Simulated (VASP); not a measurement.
# CrPbO3 (Pm-3m) in VASP: further runs

The runs below take CrPbO3 through single point, relaxation of cell and atoms, with LDA, PBEsol+D3(BJ), PBEsol.

Everything below comes from runs of VASP 6.6.1. Logs are shortened: lines on timing, memory, paths and dates and some standing lists are left out, and cuts for length are marked.

### 1 The cell of the first run

Symmetry: Pm-3m, No. 221, cubic system. Conventional cell: a = 3.785 Å, b = 3.785 Å, c = 3.785 Å, α = 90.00°, β = 90.00°, γ = 90.00°. Within 2.5 Å of Cr (site symmetry m-3m) lie 6 O at 1.89 Å. Within 3.5 Å of Pb (site symmetry m-3m) lie 12 O at 2.68 Å and 8 Cr at 3.28 Å. Within 2.5 Å of O (site symmetry 4/mmm) lie 2 Cr at 1.89 Å.

### 2 Single point, LDA, collinear spin, ferromagnetic start

File INCAR:

```
SYSTEM = CrPbO3
PREC     = Accurate       ! precision mode
ENCUT    = 600            ! plane-wave cutoff, eV
EDIFF    = 1E-6           ! SCF threshold, eV
ISMEAR   = -1             ! smearing method
SIGMA    = 0.1            ! smearing width, eV
LREAL    = .FALSE.        ! projectors in reciprocal space
LASPH    = .TRUE.         ! aspherical terms in the spheres
NELM     = 200            ! most SCF steps
ALGO     = Normal         ! electronic algorithm
ISIF     = 2              ! what is computed and relaxed
LWAVE    = .FALSE.        ! write WAVECAR
LCHARG   = .TRUE.         ! write CHGCAR
ISPIN    = 2              ! spin polarisation
MAGMOM   = 3.9 0 0 0 0    ! initial moments
LORBIT   = 11             ! projections on sites
LMAXMIX  = 4              ! l up to which the mixer works
GGA      = CA             ! functional
LELF     = .TRUE.         ! ELF
LVHAR    = .TRUE.       
NBANDS   = 34             ! bands
GGA_COMPAT= .FALSE.
```

File KPOINTS:

```
regular mesh
0
G
  6 6 6
  0 0 0
```

File POSCAR:

```
CrPbO3
1.0
    3.7847946217      0.0000000000      0.0000000000
    0.0000000000      3.7847946217      0.0000000000
    0.0000000000      0.0000000000      3.7847946217
Cr Pb O
1 1 3
Direct
    0.0000000000      0.0000000000      0.0000000000
    0.5000000000      0.5000000000      0.5000000000
    0.0000000000      0.0000000000      0.5000000000
    0.0000000000      0.5000000000      0.0000000000
    0.5000000000      0.0000000000      0.0000000000
```

Potentials or basis: VASP PAW LDA potentials, release 64 (Cr_pv, Pb_d, O).

Launch:

```sh
$ cat potpaw_LDA.64/Cr_pv/POTCAR potpaw_LDA.64/Pb_d/POTCAR potpaw_LDA.64/O/POTCAR > POTCAR
$ mpirun -np 1 vasp_std > vasp.out
```

OUTCAR:

```text
SYSTEM = CrPbO3
   PREC = Accurate
   ENCUT = 600
   EDIFF = 1E-6
   ISMEAR = -1
   LREAL = .FALSE.
   LASPH = .TRUE.
   NELM = 200
   ISIF = 2
   ISPIN = 2
   LORBIT = 11
   GGA = CA

 ion  position               nearest neighbor table
   1  0.000  0.000  0.000-   3 1.89   4 1.89   5 1.89   3 1.89   4 1.89   5 1.89   2 3.28   2 3.28
                             2 3.28   2 3.28   2 3.28   2 3.28   2 3.28   2 3.28
   2  0.500  0.500  0.500-   3 2.68   4 2.68   5 2.68   4 2.68   5 2.68   3 2.68   5 2.68   5 2.68
                             3 2.68   4 2.68   4 2.68   3 2.68   1 3.28   1 3.28   1 3.28   1 3.28
   3  0.000  0.000  0.500-   1 1.89   1 1.89   2 2.68   2 2.68   2 2.68   2 2.68
   4  0.000  0.500  0.000-   1 1.89   1 1.89   2 2.68   2 2.68   2 2.68   2 2.68
   5  0.500  0.000  0.000-   1 1.89   1 1.89   2 2.68   2 2.68   2 2.68   2 2.68

  LATTYP: Found a simple cubic cell.
 ALAT       =     3.7847946217

  Lattice vectors:

 A1 = (   3.7847946217,   0.0000000000,   0.0000000000)
 A2 = (   0.0000000000,   3.7847946217,   0.0000000000)
 A3 = (   0.0000000000,   0.0000000000,   3.7847946217)

Analysis of symmetry for initial positions (statically):
=====================================================================
 Subroutine PRICEL returns:
 Original cell was already a primitive cell.

 Routine SETGRP: Setting up the symmetry group for a
 simple cubic supercell.

 Subroutine GETGRP returns: Found 48 space group operations
 (whereof 48 operations were pure point group operations)
 out of a pool of 48 trial point group operations.

The static configuration has the point symmetry O_h .

Analysis of symmetry for dynamics (positions and initial velocities):
=====================================================================
 Subroutine PRICEL returns:
 Original cell was already a primitive cell.

 Routine SETGRP: Setting up the symmetry group for a
 simple cubic supercell.

 Subroutine GETGRP returns: Found 48 space group operations
 (whereof 48 operations were pure point group operations)
 out of a pool of 48 trial point group operations.

The dynamic configuration has the point symmetry O_h .

Analysis of structural, dynamic, and magnetic symmetry:
=====================================================================
 Subroutine PRICEL returns:
 Original cell was already a primitive cell.

 Routine SETGRP: Setting up the symmetry group for a
 simple cubic supercell.

 Subroutine GETGRP returns: Found 48 space group operations
 (whereof 48 operations were pure point group operations)
 out of a pool of 48 trial point group operations.

The overall configuration has the point symmetry O_h .

 Subroutine INISYM returns: Found 48 space group operations
 (whereof 48 operations are pure point group operations),
 and found     1 'primitive' translations

----------------------------------------------------------------------------------------

                                     Primitive cell

  volume of cell :      54.2159

  direct lattice vectors                    reciprocal lattice vectors
     3.784794622  0.000000000  0.000000000     0.264215129  0.000000000  0.000000000
     0.000000000  3.784794622  0.000000000     0.000000000  0.264215129  0.000000000
     0.000000000  0.000000000  3.784794622     0.000000000  0.000000000  0.264215129

  length of vectors
     3.784794622  3.784794622  3.784794622     0.264215129  0.264215129  0.264215129

  position of ions in fractional coordinates (direct lattice)
     0.000000000  0.000000000  0.000000000
     0.500000000  0.500000000  0.500000000
     0.000000000  0.000000000  0.500000000
     0.000000000  0.500000000  0.000000000
     0.500000000  0.000000000  0.000000000

  ion indices of the primitive-cell ions
   primitive index   ion index
                 1           1
                 2           2
                 3           3
                 4           4
                 5           5

----------------------------------------------------------------------------------------

 KPOINTS: regular mesh

[... 22 lines left out ...]
 Following reciprocal coordinates:
            Coordinates               Weight
  0.000000  0.000000  0.000000      1.000000
  0.166667  0.000000  0.000000      6.000000
  0.333333  0.000000  0.000000      6.000000
  0.500000  0.000000  0.000000      3.000000
  0.166667  0.166667  0.000000     12.000000
  0.333333  0.166667  0.000000     24.000000
[... 12 lines left out ...]
  0.500000  0.500000  0.333333      6.000000
  0.500000  0.500000  0.500000      1.000000
   k-points           NKPTS =     20   k-points in BZ     NKDIM =     20   number of bands    NBANDS=     34
   number of dos      NEDOS =    301   number of ions     NIONS =      5
   total plane-waves  NPLWV =  27000
   dimension x,y,z NGX =    30 NGY =   30 NGZ =   30
   dimension x,y,z NGXF=    60 NGYF=   60 NGZF=   60
   ions per type =               1   1   3
   NGX,Y,Z   is equivalent  to a cutoff of  13.18, 13.18, 13.18 a.u.
   NGXF,Y,Z  is equivalent  to a cutoff of  26.35, 26.35, 26.35 a.u.
 SYSTEM =  CrPbO3
   PREC   = accura    normal or accurate (medium, high low for compatibility)
   ISTART =      0    job   : 0-new  1-cont  2-samecut
   ICHARG =      2    charge: 1-file 2-atom 10-const
   ISPIN  =      2    spin polarized calculation?
   LNONCOLLINEAR =      F non collinear calculations
   LSORBIT =      F    spin-orbit coupling
   LASPH  =      T    aspherical Exc in radial PAW
   ENCUT  =  600.0 eV  44.10 Ry    6.64 a.u.   7.56  7.56  7.56*2*pi/ulx,y,z
   NELM   =    200;   NELMIN=  2; NELMDL= -5     # of ELM steps
   EDIFF  = 0.1E-05   stopping-criterion for ELM
   LREAL  =      F    real-space projection
   EDIFFG = 0.1E-04   stopping-criterion for IOM
   NSW    =      0    number of steps for IOM
   IBRION =     -1    ionic relax: 0-MD 1-quasi-New 2-CG
   NFREE  =      0    steps in history (QN), initial steepest desc. (CG)
   ISIF   =      2    stress and relaxation
   ISYM   =      2    0-nonsym 1-usesym 2-fastsym
   POTIM  = 0.5000    time-step for ionic-motion
   TEBEG  =    0.0;   TEEND  =   0.0 temperature during run
   PSTRESS=    0.0 pullay stress
   NELECT =      44.0000    total number of electrons
   NUPDOWN=      -1.0000    fix difference up-down
   EMIN   =  10.00;   EMAX   =-10.00  energy-range for DOS
   EFERMI =   0.00;   METHOD = LEGACY
   ISMEAR =    -1;   SIGMA  =   0.10  broadening in eV -4-tet -1-fermi 0-gaus
   EFERMI_NEDOS =   21; number of points for ismear=-14 and -15
   IALGO  =     38    algorithm
   IMIX   =      4    mixing-type and parameters
     AMIX     =   0.40;   BMIX     =  1.00
     AMIX_MAG =   1.60;   BMIX_MAG =  1.00
  volume/ion in A,a.u.               =      10.84        73.17
  Fermi-wavevector in a.u.,A,eV,Ry     =   1.527039  2.885685 31.726711  2.331847
  Thomas-Fermi vector in A             =   2.634990
   LORBIT       =     11    0 simple, 1 ext, 2 COOP (PROOUT), +10 PAW based schemes
   GGA     = CA    functional components
   LHFCALC =     F    Hartree Fock is set to
   AEXX    =    0.0000 exact exchange contribution
   IVDW    =     0    specifies the selected vdW correction
   LEPSILON=     F    determine dielectric tensor
   LRPA    =     F    only Hartree local field effects (RPA)
 spin polarized calculation
  energy-cutoff  :      600.00
  volume of cell :       54.22
 maximum number of plane-waves:      1856
   NGX = 15   NGY = 15   NGZ = 15

 number of electron      44.0000011 magnetization       0.7203830

 Free energy of the ion-electron system (eV)
  ---------------------------------------------------
  ext. energy  EPLUGINS =         0.00000000
  ---------------------------------------------------
  free energy    TOTEN  =       -39.93082440 eV

  energy without entropy =      -39.82066224  energy(sigma->0) =      -39.87574332

 E-fermi :   8.4043     XC(G=0): -12.7627

 val. band max:        8.3922892253   @ k =   0.5000   0.3333   0.3333
 cond. band min:       8.4055386216   @ k =   0.5000   0.3333   0.0000
 fundamental gap:      0.0132493963
 Fermi energy:         8.4042627780

 spin component 1

 k-point     1 :       0.0000    0.0000    0.0000
  band No.  band energies     occupation
      1     -35.9489      1.00000
      2     -35.9489      1.00000
      3     -35.9489      1.00000
      4     -11.6679      1.00000
      5      -9.9672      1.00000
      6      -9.9672      1.00000
[... 729 lines left out ...]
     33      18.9627      0.00000
     34      23.3971      0.00000
 Fermi energy:         8.4042627780

 spin component 2

 k-point     1 :       0.0000    0.0000    0.0000
  band No.  band energies     occupation
      1     -35.3000      1.00000
      2     -35.3000      1.00000
      3     -35.3000      1.00000
      4     -11.6354      1.00000
      5      -9.9378      1.00000
      6      -9.9378      1.00000
[... 729 lines left out ...]
     33      19.0352      0.00000
     34      23.4630      0.00000

------------------------ aborting loop because EDIFF is reached ----------------------------------------

  FORCE on cell =-STRESS in cart. coord.  units (eV):
  Direction    XX          YY          ZZ          XY          YZ          ZX
  --------------------------------------------------------------------------------------
  -------------------------------------------------------------------------------------
  Total       -0.7446731     -0.7446731     -0.7446731     -0.0000000     -0.0000000     -0.0000000
  in kB      -22.0064142    -22.0064142    -22.0064142     -0.0000000     -0.0000000     -0.0000000
  external PRESSURE =     -22.0064142 kB  Pullay stress =       0.0000000 kB

 VOLUME and BASIS-vectors are now :
 -----------------------------------------------------------------------------
  energy-cutoff  :      600.00
  volume of cell :       54.22
      direct lattice vectors                 reciprocal lattice vectors
     3.784794622  0.000000000  0.000000000     0.264215129  0.000000000  0.000000000
     0.000000000  3.784794622  0.000000000     0.000000000  0.264215129  0.000000000
     0.000000000  0.000000000  3.784794622     0.000000000  0.000000000  0.264215129

 POSITION                                       TOTAL-FORCE (eV/Angst)
 -----------------------------------------------------------------------------------
      0.00000      0.00000      0.00000         0.000000      0.000000      0.000000
      1.89240      1.89240      1.89240         0.000000      0.000000      0.000000
      0.00000      0.00000      1.89240         0.000000      0.000000      0.000000
      0.00000      1.89240      0.00000         0.000000      0.000000      0.000000
      1.89240      0.00000      0.00000         0.000000      0.000000      0.000000
 -----------------------------------------------------------------------------------
    total drift:                                0.000000     -0.000000      0.000000

  FREE ENERGIE OF THE ION-ELECTRON SYSTEM (eV)
  ---------------------------------------------------
  free  energy   TOTEN  =       -39.9308243974 eV

  energy  without entropy=      -39.8206622350  energy(sigma->0) =      -39.87574332

 total charge

# of ion       s       p       d       tot
------------------------------------------
    1        0.350   6.477   4.158  10.985
    2        1.529   0.396   9.876  11.801
    3        1.559   3.428   0.000   4.987
    4        1.559   3.428   0.000   4.987
    5        1.559   3.428   0.000   4.987
--------------------------------------------------
tot          6.557  17.158  14.034  37.748

 magnetization (x)

# of ion       s       p       d       tot
------------------------------------------
    1        0.003   0.003   0.649   0.655
    2       -0.006   0.006  -0.000   0.000
    3       -0.000   0.008   0.000   0.008
    4       -0.000   0.008   0.000   0.008
    5       -0.000   0.008   0.000   0.008
--------------------------------------------------
tot         -0.003   0.034   0.649   0.681
```

Wall time 3.2 min (1 thread of Oxide Virtual Turin-like, shared host); peak memory 0.18 GiB.

What came out:

```yaml
Free_energy: -39.9308 eV
Pressure: -2.2 GPa
Net_moment: 0.72 μB per cell
Site_moments: Cr +0.66; Pb +0.00; O +0.01 μB
Valence_electrons_inside_the_program's_atomic_spheres: Cr 10.98; Pb 11.80; O 4.99
```

Caveat: spin-orbit coupling is left out, which moves the levels of the heavy elements; a cell with one magnetic atom can't hold antiferromagnetic order, which such compounds often take; semilocal functionals often make such compounds metallic where correlation or magnetic order opens a gap, which also shifts bond lengths.

### 3 Single point, PBEsol+D3(BJ), collinear spin, ferromagnetic start

This run uses another cell than the first one, of 11.02 Å³/atom.

File INCAR:

```
SYSTEM = CrPbO3
  PREC = Accurate
  ENCUT = 600
  EDIFF = 1E-6
  ISMEAR = -1
  SIGMA = 0.1
  LREAL = .FALSE.
  LASPH = .TRUE.
  NELM = 200
  ALGO = Normal
  ISIF = 2
  LWAVE = .FALSE.
  LCHARG = .FALSE.
  ISPIN = 2
  MAGMOM = 3.9 0 0 0 0
  LORBIT = 11
  LMAXMIX = 4
  GGA = PS
  IVDW = 12
  NBANDS = 34
  GGA_COMPAT = .FALSE.
```

KPOINTS is that of step 2.

POSCAR: that of step 2 with these lines changed.

```diff
@@ -2,5 +2,5 @@
 1.0
-    3.7847946217      0.0000000000      0.0000000000
-    0.0000000000      3.7847946217      0.0000000000
-    0.0000000000      0.0000000000      3.7847946217
+    3.8054115147      0.0000000000      0.0000000000
+    0.0000000000      3.8054115147      0.0000000000
+    0.0000000000      0.0000000000      3.8054115147
 Cr Pb O
```

Potentials or basis: VASP PAW PBE potentials, release 64 (Cr_pv, Pb_d, O).

Launch:

```sh
$ cat potpaw_PBE.64/Cr_pv/POTCAR potpaw_PBE.64/Pb_d/POTCAR potpaw_PBE.64/O/POTCAR > POTCAR
$ mpirun -np 1 vasp_std > vasp.out
```

Wall time 1.9 min (1 thread of Oxide Virtual Turin-like, shared host); peak memory 0.21 GiB.

Results (log left out):

```yaml
Free_energy: -38.8930 eV
Pressure: 0.1 GPa
Band_gap_on_the_k_mesh: zero (filled and empty bands overlap)
Net_moment: 1.97 μB per cell
Site_moments: Cr +1.89; Pb -0.01; O -0.01 μB
Valence_electrons_inside_the_program's_atomic_spheres: Cr 10.90; Pb 11.78; O 5.00
Dispersion_energy_per_atom: -0.227 eV
```

Levels at points of the mesh, in eV from the Fermi level:
Spin up:
```
           k point  band 20  band 21  band 22  band 23  band 24  band 25  band 26  band 27
(0.00, 0.00, 0.00)    -2.22    -2.22    -1.94    -1.94    -1.94     0.35     0.35     4.55
(0.50, 0.00, 0.00)    -2.14    -1.95    -0.64     0.04     0.04     0.35     2.09     2.93
(0.50, 0.50, 0.00)    -2.75    -1.37     0.15     0.15     0.86     1.43     4.48     4.56
(0.50, 0.50, 0.50)    -1.44    -1.44     0.00     0.00     0.00     4.56     4.81     4.81
```
Spin down:
```csv
k point,band 17,band 18,band 19,band 20,band 21,band 22,band 23,band 24,band 25,band 26
"(0.00, 0.00, 0.00)",-2.68,-2.68,-2.23,-2.23,-2.23,0.16,0.16,0.16,1.58,1.58
"(0.50, 0.00, 0.00)",-4.51,-2.90,-2.13,-2.13,-0.60,0.15,1.58,1.83,1.83,2.20
"(0.50, 0.50, 0.00)",-3.92,-3.92,-3.85,-2.16,-1.33,1.87,1.87,2.50,2.55,4.51
"(0.50, 0.50, 0.50)",-5.96,-5.96,-1.40,-1.40,-1.40,2.05,2.05,2.05,5.65,5.65
```

Caveat: the PAW data sets were made with another functional, which shifts forces and pressure a little; spin-orbit coupling is left out, which moves the levels of the heavy elements; a cell with one magnetic atom can't hold antiferromagnetic order, which such compounds often take; semilocal functionals often make such compounds metallic where correlation or magnetic order opens a gap, which also shifts bond lengths. With open d or f shells a metallic result of PBEsol can be an artefact of self-interaction; +U or a hybrid may open a gap.

[end of part 1 of 2]

The gap in the log of VASP goes by the Fermi energy; the results here count the filled bands.